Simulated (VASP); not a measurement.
# Li3ScCl6 (Fm-3m) in VASP: single point with PBEsol

Aim: the single point of Li3ScCl6 with PBEsol.

All numbers are computed with VASP 6.6.1; they aren't measurements. Logs are shortened: lines on timing, memory, paths and dates and some standing lists are left out, and cuts for length are marked.

**1. The cell of the first run**

The structure is cubic, space group Fm-3m (No. 225). Conventional cell: a = 9.921 Å, b = 9.921 Å, c = 9.921 Å, α = 90.00°, β = 90.00°, γ = 90.00°. Within 4.6 Å of Li (site symmetry -43m) lie 12 Cl at 3.51 Å and 4 Li at 4.30 Å and 4 Sc at 4.30 Å. Within 3.3 Å of Li (site symmetry m-3m) lie 6 Cl at 2.49 Å. Within 3.3 Å of Sc (site symmetry m-3m) lie 6 Cl at 2.47 Å. Within 3.3 Å of Cl (site symmetry 4mm) lie 1 Sc at 2.47 Å and 1 Li at 2.49 Å.

**2. Single point, PBEsol**

File INCAR:

```
SYSTEM = Li3ScCl6
  PREC = Accurate
  ENCUT = 520
  EDIFF = 1E-6
  ISMEAR = 0
  SIGMA = 0.01
  LREAL = .FALSE.
  LASPH = .TRUE.
  NELM = 100
  ALGO = Normal
  ISIF = 2
  LWAVE = .FALSE.
  LCHARG = .TRUE.
  GGA = PS
  LELF = .TRUE.
  LVHAR = .TRUE.
  NBANDS = 42
```

File KPOINTS:

```
Automatic mesh
0
G
  3 3 3
  0 0 0
```

File POSCAR:

```
Li3ScCl6
1.0
    0.0000000000      4.9604800000      4.9604800000
    4.9604800000      0.0000000000      4.9604800000
    4.9604800000      4.9604800000      0.0000000000
Li Sc Cl
3 1 6
Direct
    0.7500000000      0.7500000000      0.7500000000
    0.2500000000      0.2500000000      0.2500000000
    0.5000000000      0.5000000000      0.5000000000
    0.0000000000      0.0000000000      0.0000000000
    0.7509200000      0.2490800000      0.2490800000
    0.2490800000      0.2490800000      0.7509200000
    0.2490800000      0.7509200000      0.7509200000
    0.2490800000      0.7509200000      0.2490800000
    0.7509200000      0.2490800000      0.7509200000
    0.7509200000      0.7509200000      0.2490800000
```

Potentials or basis: VASP PAW PBE potentials, release 64 (Li_sv, Sc_sv, Cl).

Started as:

```bash
$ cat potpaw_PBE.64/Li_sv/POTCAR potpaw_PBE.64/Sc_sv/POTCAR potpaw_PBE.64/Cl/POTCAR > POTCAR
$ mpirun -np 1 vasp_std > vasp.out
```

OUTCAR:

```text
SYSTEM = Li3ScCl6
   PREC = Accurate
   ENCUT = 520
   EDIFF = 1E-6
   ISMEAR = 0
   LREAL = .FALSE.
   LASPH = .TRUE.
   NELM = 100
   ISIF = 2
   GGA = PS

 ion  position               nearest neighbor table
   1  0.750  0.750  0.750-
   2  0.250  0.250  0.250-
   3  0.500  0.500  0.500-   5 2.49   6 2.49   7 2.49   8 2.49   9 2.49  10 2.49
   4  0.000  0.000  0.000-   5 2.47   6 2.47   7 2.47   8 2.47   9 2.47  10 2.47
   5  0.751  0.249  0.249-   4 2.47   3 2.49
   6  0.249  0.249  0.751-   4 2.47   3 2.49
   7  0.249  0.751  0.751-   4 2.47   3 2.49
   8  0.249  0.751  0.249-   4 2.47   3 2.49
   9  0.751  0.249  0.751-   4 2.47   3 2.49
  10  0.751  0.751  0.249-   4 2.47   3 2.49

  LATTYP: Found a face centered cubic cell.
 ALAT       =     9.9209600000

  Lattice vectors:

 A1 = (   0.0000000000,   4.9604800000,   4.9604800000)
 A2 = (   4.9604800000,   0.0000000000,   4.9604800000)
 A3 = (   4.9604800000,   4.9604800000,   0.0000000000)

Analysis of symmetry for initial positions (statically):
=====================================================================
 Subroutine PRICEL returns:
 Original cell was already a primitive cell.

 Routine SETGRP: Setting up the symmetry group for a
 face centered cubic supercell.

 Subroutine GETGRP returns: Found 48 space group operations
 (whereof 48 operations were pure point group operations)
 out of a pool of 48 trial point group operations.

The static configuration has the point symmetry O_h .

Analysis of symmetry for dynamics (positions and initial velocities):
=====================================================================
 Subroutine PRICEL returns:
 Original cell was already a primitive cell.

 Routine SETGRP: Setting up the symmetry group for a
 face centered cubic supercell.

 Subroutine GETGRP returns: Found 48 space group operations
 (whereof 48 operations were pure point group operations)
 out of a pool of 48 trial point group operations.

The dynamic configuration has the point symmetry O_h .

 Subroutine INISYM returns: Found 48 space group operations
 (whereof 48 operations are pure point group operations),
 and found     1 'primitive' translations

----------------------------------------------------------------------------------------

                                     Primitive cell

  volume of cell :     244.1187

  direct lattice vectors                    reciprocal lattice vectors
     0.000000000  4.960480000  4.960480000    -0.100796697  0.100796697  0.100796697
     4.960480000  0.000000000  4.960480000     0.100796697 -0.100796697  0.100796697
     4.960480000  4.960480000  0.000000000     0.100796697  0.100796697 -0.100796697

  length of vectors
     7.015178092  7.015178092  7.015178092     0.174585001  0.174585001  0.174585001

  position of ions in fractional coordinates (direct lattice)
     0.750000000  0.750000000  0.750000000
     0.250000000  0.250000000  0.250000000
     0.500000000  0.500000000  0.500000000
     0.000000000  0.000000000  0.000000000
     0.750920000  0.249080000  0.249080000
     0.249080000  0.249080000  0.750920000
     0.249080000  0.750920000  0.750920000
     0.249080000  0.750920000  0.249080000
     0.750920000  0.249080000  0.750920000
     0.750920000  0.750920000  0.249080000

  ion indices of the primitive-cell ions
   primitive index   ion index
                 1           1
                 2           2
                 3           3
                 4           4
                 5           5
                 6           6
                 7           7
                 8           8
                 9           9
                10          10

----------------------------------------------------------------------------------------

 KPOINTS: Automatic mesh

Automatic generation of k-mesh.
 Grid dimensions read from file:
 generate k-points for:    3    3    3

 Generating k-lattice:

  Cartesian coordinates                     Fractional coordinates (reciprocal lattice)
    -0.033598899  0.033598899  0.033598899     0.333333333  0.000000000  0.000000000
     0.033598899 -0.033598899  0.033598899     0.000000000  0.333333333  0.000000000
     0.033598899  0.033598899 -0.033598899     0.000000000  0.000000000  0.333333333

  Length of vectors
     0.058195000  0.058195000  0.058195000

  Shift w.r.t. Gamma in fractional coordinates (k-lattice)
     0.000000000  0.000000000  0.000000000

 Subroutine IBZKPT returns following result:
 ===========================================

 Found      4 irreducible k-points:

 Following reciprocal coordinates:
            Coordinates               Weight
  0.000000  0.000000  0.000000      1.000000
  0.333333  0.000000  0.000000      8.000000
  0.333333  0.333333  0.000000      6.000000
 -0.333333  0.333333  0.000000     12.000000
   k-points           NKPTS =      4   k-points in BZ     NKDIM =      4   number of bands    NBANDS=     42
   number of dos      NEDOS =    301   number of ions     NIONS =     10
   total plane-waves  NPLWV = 157464
   dimension x,y,z NGX =    54 NGY =   54 NGZ =   54
   dimension x,y,z NGXF=   108 NGYF=  108 NGZF=  108
   ions per type =               3   1   6
   NGX,Y,Z   is equivalent  to a cutoff of  12.80, 12.80, 12.80 a.u.
   NGXF,Y,Z  is equivalent  to a cutoff of  25.59, 25.59, 25.59 a.u.
 SYSTEM =  Li3ScCl6
   PREC   = accura    normal or accurate (medium, high low for compatibility)
   ISTART =      0    job   : 0-new  1-cont  2-samecut
   ICHARG =      2    charge: 1-file 2-atom 10-const
   ISPIN  =      1    spin polarized calculation?
   LNONCOLLINEAR =      F non collinear calculations
   LSORBIT =      F    spin-orbit coupling
   LASPH  =      T    aspherical Exc in radial PAW
   ENCUT  =  520.0 eV  38.22 Ry    6.18 a.u.  13.04 13.04 13.04*2*pi/ulx,y,z
   NELM   =    100;   NELMIN=  2; NELMDL= -5     # of ELM steps
   EDIFF  = 0.1E-05   stopping-criterion for ELM
   LREAL  =      F    real-space projection
[... 7 lines left out ...]
   TEBEG  =    0.0;   TEEND  =   0.0 temperature during run
   PSTRESS=    0.0 pullay stress
   NELECT =      62.0000    total number of electrons
   NUPDOWN=      -1.0000    fix difference up-down
   EMIN   =  10.00;   EMAX   =-10.00  energy-range for DOS
   EFERMI =   0.00;   METHOD = LEGACY
   ISMEAR =     0;   SIGMA  =   0.01  broadening in eV -4-tet -1-fermi 0-gaus
   EFERMI_NEDOS =   21; number of points for ismear=-14 and -15
   IALGO  =     38    algorithm
   IMIX   =      4    mixing-type and parameters
     AMIX     =   0.40;   BMIX     =  1.00
     AMIX_MAG =   1.60;   BMIX_MAG =  1.00
  volume/ion in A,a.u.               =      24.41       164.74
  Fermi-wavevector in a.u.,A,eV,Ry     =   1.036744  1.959163 14.624071  1.074839
  Thomas-Fermi vector in A             =   2.171150
   LORBIT       =      0    0 simple, 1 ext, 2 COOP (PROOUT), +10 PAW based schemes
   GGA     = PS    functional components
   LHFCALC =     F    Hartree Fock is set to
   AEXX    =    0.0000 exact exchange contribution
   IVDW    =     0    specifies the selected vdW correction
   LEPSILON=     F    determine dielectric tensor
   LRPA    =     F    only Hartree local field effects (RPA)
 non-spin polarized calculation
 Gauss-broadening in eV      SIGMA  =   0.01
  energy-cutoff  :      520.00
  volume of cell :      244.12
 maximum number of plane-waves:      6615
 NGX is ok and might be reduce to    54
   NGX = 27   NGY = 27   NGZ = 27

 number of electron      62.0000027 magnetization

 Free energy of the ion-electron system (eV)
  ---------------------------------------------------
  ext. energy  EPLUGINS =         0.00000000
  ---------------------------------------------------
  free energy    TOTEN  =       -41.63498531 eV

  energy without entropy =      -41.63498531  energy(sigma->0) =      -41.63498531

 E-fermi :  -0.1089     XC(G=0):  -7.8953

 val. band max:       -0.2187447859   @ k =   0.0000   0.0000   0.0000
 cond. band min:       3.4667112991   @ k =   0.0000   0.0000   0.0000
 fundamental gap:      3.6854560850
 Fermi energy:        -0.1088635766

 k-point     1 :       0.0000    0.0000    0.0000
  band No.  band energies     occupation
      1     -48.3261      2.00000
      2     -46.0470      2.00000
      3     -46.0470      2.00000
      4     -43.3616      2.00000
      5     -27.0481      2.00000
      6     -27.0481      2.00000
[... 34 lines left out ...]
     41       7.7040      0.00000
     42       7.7242      0.00000

 k-point     2 :       0.3333    0.0000    0.0000
  band No.  band energies     occupation
      1     -48.3261      2.00000
      2     -46.0470      2.00000
      3     -46.0470      2.00000
      4     -43.3615      2.00000
      5     -27.0482      2.00000
      6     -27.0481      2.00000
[... 34 lines left out ...]
     41       7.5472      0.00000
     42       7.5830      0.00000

 k-point     3 :       0.3333    0.3333    0.0000
  band No.  band energies     occupation
      1     -48.3261      2.00000
      2     -46.0470      2.00000
      3     -46.0470      2.00000
      4     -43.3615      2.00000
      5     -27.0481      2.00000
      6     -27.0481      2.00000
[... 34 lines left out ...]
     41       7.0146      0.00000
     42       7.2982      0.00000

 k-point     4 :      -0.3333    0.3333    0.0000
  band No.  band energies     occupation
      1     -48.3261      2.00000
      2     -46.0470      2.00000
      3     -46.0470      2.00000
      4     -43.3616      2.00000
      5     -27.0482      2.00000
      6     -27.0482      2.00000
[... 34 lines left out ...]
     41       6.8336      0.00000
     42       6.9937      0.00000

------------------------ aborting loop because EDIFF is reached ----------------------------------------

  FORCE on cell =-STRESS in cart. coord.  units (eV):
  Direction    XX          YY          ZZ          XY          YZ          ZX
  --------------------------------------------------------------------------------------
  -------------------------------------------------------------------------------------
  Total       -2.3231358     -2.3231358     -2.3231358      0.0000000     -0.0000000      0.0000000
  in kB      -15.2469884    -15.2469884    -15.2469884      0.0000000     -0.0000000      0.0000000
  external PRESSURE =     -15.2469884 kB  Pullay stress =       0.0000000 kB

 VOLUME and BASIS-vectors are now :
 -----------------------------------------------------------------------------
  energy-cutoff  :      520.00
  volume of cell :      244.12
      direct lattice vectors                 reciprocal lattice vectors
     0.000000000  4.960480000  4.960480000    -0.100796697  0.100796697  0.100796697
     4.960480000  0.000000000  4.960480000     0.100796697 -0.100796697  0.100796697
     4.960480000  4.960480000  0.000000000     0.100796697  0.100796697 -0.100796697

 POSITION                                       TOTAL-FORCE (eV/Angst)
 -----------------------------------------------------------------------------------
      7.44072      7.44072      7.44072         0.000000      0.000000     -0.000000
      2.48024      2.48024      2.48024        -0.000000     -0.000000     -0.000000
      4.96048      4.96048      4.96048         0.000000      0.000000     -0.000000
      0.00000      0.00000      0.00000         0.000000     -0.000000     -0.000000
      2.47111      4.96048      4.96048        -0.115247      0.000000     -0.000000
      4.96048      4.96048      2.47111         0.000000      0.000000     -0.115247
      7.44985      4.96048      4.96048         0.115247      0.000000     -0.000000
      4.96048      2.47111      4.96048         0.000000     -0.115247     -0.000000
      4.96048      7.44985      4.96048         0.000000      0.115247     -0.000000
      4.96048      4.96048      7.44985         0.000000      0.000000      0.115247
 -----------------------------------------------------------------------------------
    total drift:                                0.000000      0.000000     -0.000000

  FREE ENERGIE OF THE ION-ELECTRON SYSTEM (eV)
  ---------------------------------------------------
  free  energy   TOTEN  =       -41.6349853090 eV

  energy  without entropy=      -41.6349853090  energy(sigma->0) =      -41.63498531
```

Run time: 2.6 min. Hardware: 1 thread of Intel Xeon 8259CL, shared host; peak memory 0.4 GiB.

Results:

```
Free energy            : -41.6350 eV
Largest force          : 0.115 eV/Å
Band gap on the k mesh : 3.69 eV
```

Forces on the atoms (eV/Å):
```
Li   0.000  0.000  0.000
Li   0.000  0.000  0.000
Li   0.000  0.000  0.000
Sc   0.000  0.000  0.000
Cl  -0.115  0.000  0.000
Cl   0.000  0.000 -0.115
Cl   0.115  0.000  0.000
Cl   0.000 -0.115  0.000
Cl   0.000  0.115  0.000
Cl   0.000  0.000  0.115
```

Caveat: the cutoff is under 1.25 times the usual one of these potentials, so pressure, stress and relaxed cells hold a basis-set (Pulay) error; the PAW data sets were made with another functional, which shifts forces and pressure a little; an odd mesh through Γ misses points on the zone boundary, where band edges can lie.
